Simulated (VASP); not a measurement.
# Ga7Ir8 (a cell with a defect) in VASP: single point with PBEsol

Aim: the single point of Ga7Ir8 (a cell with a defect) with PBEsol.

Program: VASP 6.6.1. These are calculated values, not measurements. Logs are shortened: lines on timing, memory, paths and dates and some standing lists are left out, and cuts for length are marked.

### Step 1. The cell of the first run

The cell holds a defect, 15 atoms: a = 6.008 Å, b = 6.008 Å, c = 6.008 Å, α = 90.00°, β = 90.00°, γ = 90.00°.

### Step 2. Single point, PBEsol

INCAR

```
  PREC = Accurate
  ENCUT = 400
  EDIFF = 1E-6
  ISMEAR = -1
  SIGMA = 0.15
  LREAL = False
  LASPH = True
  NELM = 120
  ALGO = Normal
  ISIF = 2
  LWAVE = False
  LCHARG = True
  GGA = PS
  LELF = True
  LVHAR = True
  NBANDS = 94
  GGA_COMPAT = False
```

KPOINTS

```
regular mesh
0
Gamma
  3 3 3
```

POSCAR

```
Ga7Ir8
1.0
    6.0080000000      0.0000000000      0.0000000000
    0.0000000000      6.0080000000      0.0000000000
    0.0000000000      0.0000000000      6.0080000000
Ir Ga
8 7
Direct
    0.2500000000      0.2500000000      0.2500000000
    0.2500000000      0.2500000000      0.7500000000
    0.2500000000      0.7500000000      0.2500000000
    0.2500000000      0.7500000000      0.7500000000
    0.7500000000      0.2500000000      0.2500000000
    0.7500000000      0.2500000000      0.7500000000
    0.7500000000      0.7500000000      0.2500000000
    0.7500000000      0.7500000000      0.7500000000
    0.0000000000      0.0000000000      0.5000000000
    0.0000000000      0.5000000000      0.0000000000
    0.0000000000      0.5000000000      0.5000000000
    0.5000000000      0.0000000000      0.0000000000
    0.5000000000      0.0000000000      0.5000000000
    0.5000000000      0.5000000000      0.0000000000
    0.5000000000      0.5000000000      0.5000000000
```

Potentials or basis: VASP PAW PBE potentials, release 64 (Ir, Ga_d).

The run is started by

```
$ cat potpaw_PBE.64/Ir/POTCAR potpaw_PBE.64/Ga_d/POTCAR > POTCAR
$ mpirun -np 1 vasp_std > vasp.out
```

OUTCAR:

```text
PREC = Accurate
   ENCUT = 400
   EDIFF = 1E-6
   ISMEAR = -1
   LREAL = False
   LASPH = True
   NELM = 120
   ISIF = 2
   GGA = PS

 ion  position               nearest neighbor table
   1  0.250  0.250  0.250-   9 2.60  10 2.60  11 2.60  12 2.60  13 2.60  14 2.60  15 2.60   3 3.00
                             5 3.00   2 3.00   2 3.00   3 3.00   5 3.00
   2  0.250  0.250  0.750-   9 2.60  10 2.60  11 2.60  12 2.60  13 2.60  14 2.60  15 2.60   4 3.00
                             6 3.00   1 3.00   1 3.00   4 3.00   6 3.00
   3  0.250  0.750  0.250-   9 2.60  10 2.60  11 2.60  12 2.60  13 2.60  14 2.60  15 2.60   4 3.00
                             7 3.00   1 3.00   4 3.00   1 3.00   7 3.00
   4  0.250  0.750  0.750-   9 2.60  10 2.60  11 2.60  12 2.60  13 2.60  14 2.60  15 2.60   3 3.00
                             8 3.00   2 3.00   3 3.00   2 3.00   8 3.00
   5  0.750  0.250  0.250-   9 2.60  10 2.60  11 2.60  12 2.60  13 2.60  14 2.60  15 2.60   6 3.00
                             7 3.00   1 3.00   6 3.00   7 3.00   1 3.00
   6  0.750  0.250  0.750-   9 2.60  10 2.60  11 2.60  12 2.60  13 2.60  14 2.60  15 2.60   5 3.00
                             8 3.00   2 3.00   5 3.00   8 3.00   2 3.00
   7  0.750  0.750  0.250-   9 2.60  10 2.60  11 2.60  12 2.60  13 2.60  14 2.60  15 2.60   5 3.00
                             8 3.00   3 3.00   8 3.00   5 3.00   3 3.00
   8  0.750  0.750  0.750-   9 2.60  10 2.60  11 2.60  12 2.60  13 2.60  14 2.60  15 2.60   6 3.00
                             7 3.00   4 3.00   7 3.00   6 3.00   4 3.00
   9  0.000  0.000  0.500-   1 2.60   2 2.60   3 2.60   4 2.60   5 2.60   6 2.60   7 2.60   8 2.60
[... 9 lines left out ...]
  14  0.500  0.500  0.000-   1 2.60   2 2.60   3 2.60   4 2.60   5 2.60   6 2.60   7 2.60   8 2.60

  15  0.500  0.500  0.500-   1 2.60   2 2.60   3 2.60   4 2.60   5 2.60   6 2.60   7 2.60   8 2.60

  LATTYP: Found a simple cubic cell.
 ALAT       =     6.0080000000

  Lattice vectors:

 A1 = (   6.0080000000,   0.0000000000,   0.0000000000)
 A2 = (   0.0000000000,   6.0080000000,   0.0000000000)
 A3 = (   0.0000000000,   0.0000000000,   6.0080000000)

Analysis of symmetry for initial positions (statically):
=====================================================================
 Subroutine PRICEL returns:
 Original cell was already a primitive cell.

 Routine SETGRP: Setting up the symmetry group for a
 simple cubic supercell.

 Subroutine GETGRP returns: Found 48 space group operations
 (whereof 48 operations were pure point group operations)
 out of a pool of 48 trial point group operations.

The static configuration has the point symmetry O_h .

Analysis of symmetry for dynamics (positions and initial velocities):
=====================================================================
 Subroutine PRICEL returns:
 Original cell was already a primitive cell.

 Routine SETGRP: Setting up the symmetry group for a
 simple cubic supercell.

 Subroutine GETGRP returns: Found 48 space group operations
[... 133 lines left out ...]
   GGA     = PS    functional components
   LHFCALC =     F    Hartree Fock is set to
   AEXX    =    0.0000 exact exchange contribution
   IVDW    =     0    specifies the selected vdW correction
   LEPSILON=     F    determine dielectric tensor
   LRPA    =     F    only Hartree local field effects (RPA)
 non-spin polarized calculation
  energy-cutoff  :      400.00
  volume of cell :      216.87
 maximum number of plane-waves:      3944
 NGX is ok and might be reduce to    40
   NGX = 19   NGY = 19   NGZ = 19

 number of electron     162.9999727 magnetization

 Free energy of the ion-electron system (eV)
  ---------------------------------------------------
  ext. energy  EPLUGINS =         0.00000000
  ---------------------------------------------------
  free energy    TOTEN  =      -107.61703065 eV

  energy without entropy =     -107.39212338  energy(sigma->0) =     -107.50457702

 E-fermi :   8.5425     XC(G=0): -13.2637

 val. band max:        8.2890678919   @ k =   0.3333   0.3333   0.0000
 cond. band min:       8.8042642979   @ k =   0.3333   0.0000   0.0000
 fundamental gap:      0.5151964059
 Fermi energy:         8.5425275905

 k-point     1 :       0.0000    0.0000    0.0000
  band No.  band energies     occupation
      1      -6.4710      2.00000
      2      -6.4710      2.00000
      3      -6.4710      2.00000
      4      -6.4632      2.00000
      5      -6.4632      2.00000
      6      -6.4038      2.00000
[... 373 lines left out ...]
     92      12.0728      0.00000
     93      12.7110      0.00000
 [bands above 93 left out]

------------------------ aborting loop because EDIFF is reached ----------------------------------------

  FORCE on cell =-STRESS in cart. coord.  units (eV):
  Direction    XX          YY          ZZ          XY          YZ          ZX
  --------------------------------------------------------------------------------------
  -------------------------------------------------------------------------------------
  Total       -6.9577264     -6.9577264     -6.9577264      0.0000000     -0.0000000      0.0000000
  in kB      -51.4029631    -51.4029631    -51.4029631      0.0000000     -0.0000000      0.0000000
  external PRESSURE =     -51.4029631 kB  Pullay stress =       0.0000000 kB

 VOLUME and BASIS-vectors are now :
 -----------------------------------------------------------------------------
  energy-cutoff  :      400.00
  volume of cell :      216.87
      direct lattice vectors                 reciprocal lattice vectors
     6.008000000  0.000000000  0.000000000     0.166444740  0.000000000  0.000000000
     0.000000000  6.008000000  0.000000000     0.000000000  0.166444740  0.000000000
     0.000000000  0.000000000  6.008000000     0.000000000  0.000000000  0.166444740

 POSITION                                       TOTAL-FORCE (eV/Angst)
 -----------------------------------------------------------------------------------
      1.50200      1.50200      1.50200        -0.090742     -0.090742     -0.090742
      1.50200      1.50200      4.50600        -0.090742     -0.090742      0.090742
      1.50200      4.50600      1.50200        -0.090742      0.090742     -0.090742
      1.50200      4.50600      4.50600        -0.090742      0.090742      0.090742
      4.50600      1.50200      1.50200         0.090742     -0.090742     -0.090742
      4.50600      1.50200      4.50600         0.090742     -0.090742      0.090742
      4.50600      4.50600      1.50200         0.090742      0.090742     -0.090742
      4.50600      4.50600      4.50600         0.090742      0.090742      0.090742
      0.00000      0.00000      3.00400        -0.000000      0.000000      0.000000
      0.00000      3.00400      0.00000        -0.000000      0.000000      0.000000
      0.00000      3.00400      3.00400        -0.000000      0.000000      0.000000
      3.00400      0.00000      0.00000        -0.000000      0.000000      0.000000
      3.00400      0.00000      3.00400        -0.000000      0.000000      0.000000
      3.00400      3.00400      0.00000        -0.000000      0.000000      0.000000
      3.00400      3.00400      3.00400        -0.000000      0.000000      0.000000
 -----------------------------------------------------------------------------------
    total drift:                               -0.000000      0.000000     -0.000000

  FREE ENERGIE OF THE ION-ELECTRON SYSTEM (eV)
  ---------------------------------------------------
  free  energy   TOTEN  =      -107.6170306480 eV

  energy  without entropy=     -107.3921233834  energy(sigma->0) =     -107.50457702
```

OSZICAR:

```text
N       E                     dE             d eps       ncg     rms          rms(c)
DAV:   1     0.209034908217E+04    0.20903E+04   -0.55527E+04   798   0.254E+03
DAV:   2     0.332292680808E+03   -0.17581E+04   -0.17218E+04   752   0.755E+02
DAV:   3    -0.575814931103E+02   -0.38987E+03   -0.36038E+03   784   0.256E+02
DAV:   4    -0.109937174069E+03   -0.52356E+02   -0.48574E+02  1064   0.867E+01
DAV:   5    -0.112119271495E+03   -0.21821E+01   -0.21223E+01   874   0.190E+01    0.331E+01
DAV:   6    -0.108032934232E+03    0.40863E+01   -0.15341E+01   888   0.189E+01    0.848E+00
DAV:   7    -0.107722883724E+03    0.31005E+00   -0.20025E+00  1034   0.118E+01    0.564E+00
DAV:   8    -0.107619225493E+03    0.10366E+00   -0.42509E-01  1048   0.547E+00    0.577E-01
DAV:   9    -0.107614982653E+03    0.42428E-02   -0.93162E-02   802   0.420E+00    0.288E-01
DAV:  10    -0.107616755025E+03   -0.17724E-02   -0.31256E-02   976   0.123E+00    0.138E-01
DAV:  11    -0.107616968193E+03   -0.21317E-03   -0.40252E-03   834   0.494E-01    0.681E-02
DAV:  12    -0.107617025598E+03   -0.57405E-04   -0.10181E-03  1120   0.326E-01    0.269E-02
DAV:  13    -0.107617016012E+03    0.95865E-05   -0.39299E-04   938   0.212E-01    0.731E-03
DAV:  14    -0.107617030416E+03   -0.14404E-04   -0.16936E-04  1296   0.590E-02    0.476E-03
DAV:  15    -0.107617030648E+03   -0.23226E-06   -0.43361E-06   644   0.227E-02
   1 F= -.10761703E+03 E0= -.10750458E+03  d E =-.224907E+00
```

stdout:

```text
POSCAR found type information on POSCAR IrGa
 POSCAR found :  2 types and      15 ions
 scaLAPACK will be used
 -----------------------------------------------------------------------------
|                                                                             |
|                                                                             |
|     You enforced a specific xc type in the INCAR file but a different       |
|     I HOPE YOU KNOW WHAT YOU ARE DOING!                                     |
|                                                                             |
 -----------------------------------------------------------------------------

 LDA part: xc-table for (Slater+PW92), standard interpolation
 POSCAR, INCAR and KPOINTS ok, starting setup
 FFT: planning ... GRIDC
 FFT: planning ... GRID_SOFT
 FFT: planning ... GRID
 WAVECAR not read
 entering main loop
```

It took 48 s on 1 thread of AMD EPYC 9R45 (Zen 5), shared host; peak memory 0.23 GiB.

What came out:

```yaml
Free_energy: -107.6170 eV
Pressure: -5.1 GPa
Largest_force: 0.157 eV/Å
Band_gap_on_the_k_mesh: zero (an odd number of electrons rules out a gap without spin polarisation)
```

Forces in eV/Å, atoms in the order of the input:
```
Ir  -0.091 -0.091 -0.091
Ir  -0.091 -0.091  0.091
Ir  -0.091  0.091 -0.091
Ir  -0.091  0.091  0.091
Ir   0.091 -0.091 -0.091
Ir   0.091 -0.091  0.091
Ir   0.091  0.091 -0.091
Ir   0.091  0.091  0.091
Ga   0.000  0.000  0.000
Ga   0.000  0.000  0.000
Ga   0.000  0.000  0.000
Ga   0.000  0.000  0.000
Ga   0.000  0.000  0.000
Ga   0.000  0.000  0.000
Ga   0.000  0.000  0.000
```

Levels at points of the mesh, in eV from the Fermi level:
```
           k point  band 77  band 78  band 79  band 80  band 81  band 82  band 83  band 84  band 85  band 86
(0.00, 0.00, 0.00)    -0.74    -0.74    -0.74    -0.51     0.47     0.48     0.48     0.48     0.59     0.59
```

Caveat: the PAW data sets were made with another functional, which shifts forces and pressure a little; spin-orbit coupling is left out, which moves the levels of the heavy elements.

The gap in the log of VASP goes by the Fermi energy; the results here count the filled bands.